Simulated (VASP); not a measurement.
# TlBi2 (P6/mmm) in VASP: notebook, part 2 of 2

VASP 6.6.1. The steps go on from the part before.

## 4. Single point, r2SCAN

This run uses another cell than the first one, of 30.33 Å³/atom, 1.056 times its volume.

File POSCAR:

```
TlBi2
1.0
    5.6118892704      0.0000000000      0.0000000000
   -2.8059441437      4.8600377752      0.0000000000
    0.0000000000      0.0000000000      3.3362235974
Tl Bi
1 2
Direct
    0.0000000000      0.0000000000      0.0000000000
    0.6666666667      0.3333333333      0.5000000000
    0.3333333333      0.6666666667      0.5000000000
```

File INCAR.step1:

```
SYSTEM = TlBi2
PREC     = Accurate       ! precision mode
ENCUT    = 520            ! plane-wave cutoff, eV
ISMEAR   = -1             ! smearing method
SIGMA    = 0.1            ! smearing width, eV
LREAL    = .FALSE.        ! projectors in reciprocal space
LASPH    = .TRUE.         ! aspherical terms in the spheres
NELM     = 80             ! most SCF steps
NBANDS   = 28             ! bands
GGA      = PE             ! functional
ALGO     = Normal         ! electronic algorithm
EDIFF    = 1E-4           ! SCF threshold, eV
LWAVE    = .TRUE.         ! write WAVECAR
LCHARG   = .FALSE.        ! write CHGCAR
```

File INCAR.step2:

```
SYSTEM = TlBi2
PREC     = Accurate       ! precision mode
ENCUT    = 520            ! plane-wave cutoff, eV
EDIFF    = 1E-6           ! SCF threshold, eV
ISMEAR   = -1             ! smearing method
SIGMA    = 0.1            ! smearing width, eV
LREAL    = .FALSE.        ! projectors in reciprocal space
LASPH    = .TRUE.         ! aspherical terms in the spheres
NELM     = 80             ! most SCF steps
ALGO     = Normal         ! electronic algorithm
ISIF     = 2              ! what is computed and relaxed
LWAVE    = .FALSE.        ! write WAVECAR
LCHARG   = .FALSE.        ! write CHGCAR
METAGGA  = R2SCAN         ! meta-GGA
LMIXTAU  = .TRUE.       
NBANDS   = 28             ! bands
ISTART   = 1
```

File KPOINTS:

```
regular mesh
0
G
  7 7 10
  0 0 0
```

Potentials or basis: VASP PAW PBE potentials, release 64 (Tl_d, Bi_d).

Started as:

```console
> cat potpaw_PBE.64/Tl_d/POTCAR potpaw_PBE.64/Bi_d/POTCAR > POTCAR
> cp INCAR.step1 INCAR
> mpirun -np 1 vasp_std > vasp.out
> cp INCAR.step2 INCAR
> mpirun -np 1 vasp_std > vasp.out
```

OUTCAR:

```text
SYSTEM = TlBi2
   PREC = Accurate
   ENCUT = 520
   EDIFF = 1E-6
   ISMEAR = -1
   LREAL = .FALSE.
   LASPH = .TRUE.
   NELM = 80
   ISIF = 2
   METAGGA = R2SCAN
   ISTART = 1

 ion  position               nearest neighbor table
   1  0.000  0.000  0.000-   3 3.64   3 3.64   2 3.64   2 3.64   2 3.64   3 3.64   2 3.64   3 3.64
                             2 3.64   2 3.64   3 3.64   3 3.64
   2  0.667  0.333  0.500-   3 3.24   3 3.24   3 3.24   1 3.64   1 3.64   1 3.64   1 3.64   1 3.64
                             1 3.64
   3  0.333  0.667  0.500-   2 3.24   2 3.24   2 3.24   1 3.64   1 3.64   1 3.64   1 3.64   1 3.64
                             1 3.64

  LATTYP: Found a hexagonal cell.
 ALAT       =     5.6118892704
 C/A-ratio  =     0.5944920572

  Lattice vectors:

 A1 = (   5.6118892704,   0.0000000000,   0.0000000000)
 A2 = (  -2.8059441437,   4.8600377752,   0.0000000000)
 A3 = (   0.0000000000,   0.0000000000,   3.3362235974)

Analysis of symmetry for initial positions (statically):
=====================================================================
 Subroutine PRICEL returns:
 Original cell was already a primitive cell.

 Routine SETGRP: Setting up the symmetry group for a
 hexagonal supercell.

 Subroutine GETGRP returns: Found 24 space group operations
 (whereof 24 operations were pure point group operations)
 out of a pool of 24 trial point group operations.

The static configuration has the point symmetry D_6h.

Analysis of symmetry for dynamics (positions and initial velocities):
=====================================================================
 Subroutine PRICEL returns:
 Original cell was already a primitive cell.

 Routine SETGRP: Setting up the symmetry group for a
 hexagonal supercell.

 Subroutine GETGRP returns: Found 24 space group operations
 (whereof 24 operations were pure point group operations)
 out of a pool of 24 trial point group operations.

The dynamic configuration has the point symmetry D_6h.

 Subroutine INISYM returns: Found 24 space group operations
 (whereof 24 operations are pure point group operations),
 and found     1 'primitive' translations

----------------------------------------------------------------------------------------

                                     Primitive cell

  volume of cell :      90.9921

  direct lattice vectors                    reciprocal lattice vectors
     5.611889270  0.000000000  0.000000000     0.178193110  0.102879841  0.000000000
    -2.805944144  4.860037775  0.000000000     0.000000000  0.205759718  0.000000000
     0.000000000  0.000000000  3.336223597     0.000000000  0.000000000  0.299740102

  length of vectors
     5.611889270  5.611888249  3.336223597     0.205759680  0.205759718  0.299740102

  position of ions in fractional coordinates (direct lattice)
     0.000000000  0.000000000  0.000000000
     0.666666667  0.333333333  0.500000000
     0.333333333  0.666666667  0.500000000

  ion indices of the primitive-cell ions
   primitive index   ion index
                 1           1
                 2           2
                 3           3

----------------------------------------------------------------------------------------

 KPOINTS: regular mesh

Automatic generation of k-mesh.
 Grid dimensions read from file:
 generate k-points for:    7    7   10

 Generating k-lattice:

  Cartesian coordinates                     Fractional coordinates (reciprocal lattice)
     0.025456159  0.014697120  0.000000000     0.142857143  0.000000000  0.000000000
     0.000000000  0.029394245  0.000000000     0.000000000  0.142857143  0.000000000
     0.000000000  0.000000000  0.029974010     0.000000000  0.000000000  0.100000000

  Length of vectors
     0.029394240  0.029394245  0.029974010

  Shift w.r.t. Gamma in fractional coordinates (k-lattice)
     0.000000000  0.000000000  0.000000000

 Subroutine IBZKPT returns following result:
 ===========================================

 Found     48 irreducible k-points:

 Following reciprocal coordinates:
            Coordinates               Weight
  0.000000  0.000000  0.000000      1.000000
  0.142857  0.000000  0.000000      6.000000
  0.285714  0.000000  0.000000      6.000000
  0.428571  0.000000  0.000000      6.000000
  0.142857  0.142857  0.000000      6.000000
  0.285714  0.142857  0.000000     12.000000
[... 16 lines left out ...]
  0.428571  0.142857  0.200000     12.000000
  0.285714  0.285714  0.200000     12.000000
 [... further k-points ...]
   k-points           NKPTS =     48   k-points in BZ     NKDIM =     48   number of bands    NBANDS=     28
   number of dos      NEDOS =    301   number of ions     NIONS =      3
   total plane-waves  NPLWV =  49392
   dimension x,y,z NGX =    42 NGY =   42 NGZ =   28
   dimension x,y,z NGXF=    84 NGYF=   84 NGZF=   56
   ions per type =               1   2
   NGX,Y,Z   is equivalent  to a cutoff of  12.44, 12.44, 13.95 a.u.
   NGXF,Y,Z  is equivalent  to a cutoff of  24.88, 24.88, 27.91 a.u.
 SYSTEM =  TlBi2
   PREC   = accura    normal or accurate (medium, high low for compatibility)
   ISTART =      1    job   : 0-new  1-cont  2-samecut
   ICHARG =      0    charge: 1-file 2-atom 10-const
   ISPIN  =      1    spin polarized calculation?
   LNONCOLLINEAR =      F non collinear calculations
   LSORBIT =      F    spin-orbit coupling
   LASPH  =      T    aspherical Exc in radial PAW
   ENCUT  =  520.0 eV  38.22 Ry    6.18 a.u.  10.43 10.43  6.20*2*pi/ulx,y,z
   NELM   =     80;   NELMIN=  2; NELMDL=  0     # of ELM steps
   EDIFF  = 0.1E-05   stopping-criterion for ELM
   LREAL  =      F    real-space projection
   EDIFFG = 0.1E-04   stopping-criterion for IOM
   NSW    =      0    number of steps for IOM
   IBRION =     -1    ionic relax: 0-MD 1-quasi-New 2-CG
   NFREE  =      0    steps in history (QN), initial steepest desc. (CG)
   ISIF   =      2    stress and relaxation
   ISYM   =      2    0-nonsym 1-usesym 2-fastsym
   POTIM  = 0.5000    time-step for ionic-motion
   TEBEG  =    0.0;   TEEND  =   0.0 temperature during run
   PSTRESS=    0.0 pullay stress
   NELECT =      43.0000    total number of electrons
   NUPDOWN=      -1.0000    fix difference up-down
   EMIN   =  10.00;   EMAX   =-10.00  energy-range for DOS
   EFERMI =   0.00;   METHOD = LEGACY
   ISMEAR =    -1;   SIGMA  =   0.10  broadening in eV -4-tet -1-fermi 0-gaus
   EFERMI_NEDOS =   21; number of points for ismear=-14 and -15
   IALGO  =     38    algorithm
   IMIX   =      4    mixing-type and parameters
     AMIX     =   0.40;   BMIX     =  1.00
     AMIX_MAG =   1.60;   BMIX_MAG =  1.00
  volume/ion in A,a.u.               =      30.33       204.68
  Fermi-wavevector in a.u.,A,eV,Ry     =   1.275155  2.409694 22.123353  1.626021
  Thomas-Fermi vector in A             =   2.407883
   LORBIT       =      0    0 simple, 1 ext, 2 COOP (PROOUT), +10 PAW based schemes
   METAGGA = R2SCAN    functional components
   LHFCALC =     F    Hartree Fock is set to
   AEXX    =    0.0000 exact exchange contribution
   IVDW    =     0    specifies the selected vdW correction
   LEPSILON=     F    determine dielectric tensor
   LRPA    =     F    only Hartree local field effects (RPA)
 non-spin polarized calculation
  energy-cutoff  :      520.00
  volume of cell :       90.99
 maximum number of plane-waves:      2484
 NGX is ok and might be reduce to    42
   NGX = 21   NGY = 21   NGZ = 13

 number of electron      42.9999994 magnetization

 Free energy of the ion-electron system (eV)
  ---------------------------------------------------
  ext. energy  EPLUGINS =         0.00000000
  ---------------------------------------------------
  free energy    TOTEN  =      -170.10633709 eV

  energy without entropy =     -170.06121809  energy(sigma->0) =     -170.08377759

 E-fermi :   7.4956     XC(G=0): -10.9215

 val. band max:        7.4904937632   @ k =   0.1429   0.0000   0.3000
 cond. band min:       7.5246408885   @ k =   0.1429   0.1429   0.1000
 fundamental gap:      0.0341471253
 Fermi energy:         7.4955802508

 k-point     1 :       0.0000    0.0000    0.0000
  band No.  band energies     occupation
      1     -16.2686      2.00000
      2     -16.1718      2.00000
      3     -16.1718      2.00000
      4     -16.1417      2.00000
      5     -16.0685      2.00000
      6     -16.0685      2.00000
[... 20 lines left out ...]
     27      14.6774      0.00000
     28      16.9528      0.00000
[... 683 lines left out ...]
 k-point    24 :       0.2857    0.2857    0.2000
  band No.  band energies     occupation
      1     -16.2475      2.00000
      2     -16.1944      2.00000
      3     -16.1855      2.00000
      4     -16.1075      2.00000
      5     -16.0721      2.00000
      6     -16.0567      2.00000
[... 20 lines left out ...]
     27      12.5573      0.00000
     28      16.1751      0.00000

 [... further k-points ...]
[... 5 lines left out ...]
  --------------------------------------------------------------------------------------
  -------------------------------------------------------------------------------------
  Total        1.5594169      1.5594163      1.6949527      0.0000002      0.0000000      0.0000000
  in kB       27.4580012     27.4579911     29.8444974      0.0000028      0.0000000      0.0000000
  external PRESSURE =      28.2534966 kB  Pullay stress =       0.0000000 kB

 VOLUME and BASIS-vectors are now :
 -----------------------------------------------------------------------------
  energy-cutoff  :      520.00
  volume of cell :       90.99
      direct lattice vectors                 reciprocal lattice vectors
     5.611889270  0.000000000  0.000000000     0.178193110  0.102879841  0.000000000
    -2.805944144  4.860037775  0.000000000     0.000000000  0.205759718  0.000000000
     0.000000000  0.000000000  3.336223597     0.000000000  0.000000000  0.299740102

 POSITION                                       TOTAL-FORCE (eV/Angst)
 -----------------------------------------------------------------------------------
      0.00000      0.00000      0.00000        -0.000000      0.000000      0.000000
      2.80594      1.62001      1.66811        -0.000000      0.000000      0.000000
      0.00000      3.24003      1.66811         0.000000     -0.000000      0.000000
 -----------------------------------------------------------------------------------
    total drift:                                0.000000      0.000000     -0.000000

  FREE ENERGIE OF THE ION-ELECTRON SYSTEM (eV)
  ---------------------------------------------------
  free  energy   TOTEN  =      -170.1063370855 eV

  energy  without entropy=     -170.0612180917  energy(sigma->0) =     -170.08377759
```

It took 5 min on 1 thread of Intel Xeon 6975P-C, shared host; peak memory 0.3 GiB.

Results:

```yaml
Free_energy: -170.1063 eV
Pressure: 2.8 GPa
```

Caveat: the PAW data sets were made with another functional, which shifts forces and pressure a little; spin-orbit coupling is left out, which moves the levels of the heavy elements.

## 5. The runs side by side

```csv
cell,gap on the mesh (eV),pressure (GPa)
"a = 5.512, b = 5.512, c = 3.277 Å, angles 90.0, 90.0, 120.0°, 3 atoms",none,6.3
"a = 5.562, b = 5.562, c = 3.307 Å, angles 90.0, 90.0, 120.0°, 3 atoms",none,4.4
"a = 5.612, b = 5.612, c = 3.336 Å, angles 90.0, 90.0, 120.0°, 3 atoms",none,2.8
```

Alike in all rows: task single point; level r2SCAN; potentials or basis VASP PAW PBE potentials, release 64 (Tl_d, Bi_d); no spin polarisation; k mesh 7 × 7 × 10; cutoff (eV) 520; smearing fermi-dirac 0.1 eV.

Caveats: the PAW data sets were made with another functional, which shifts forces and pressure a little; spin-orbit coupling is left out, which moves the levels of the heavy elements.

Total energies depend on the potentials used, so only differences within one code and one set of settings carry meaning.
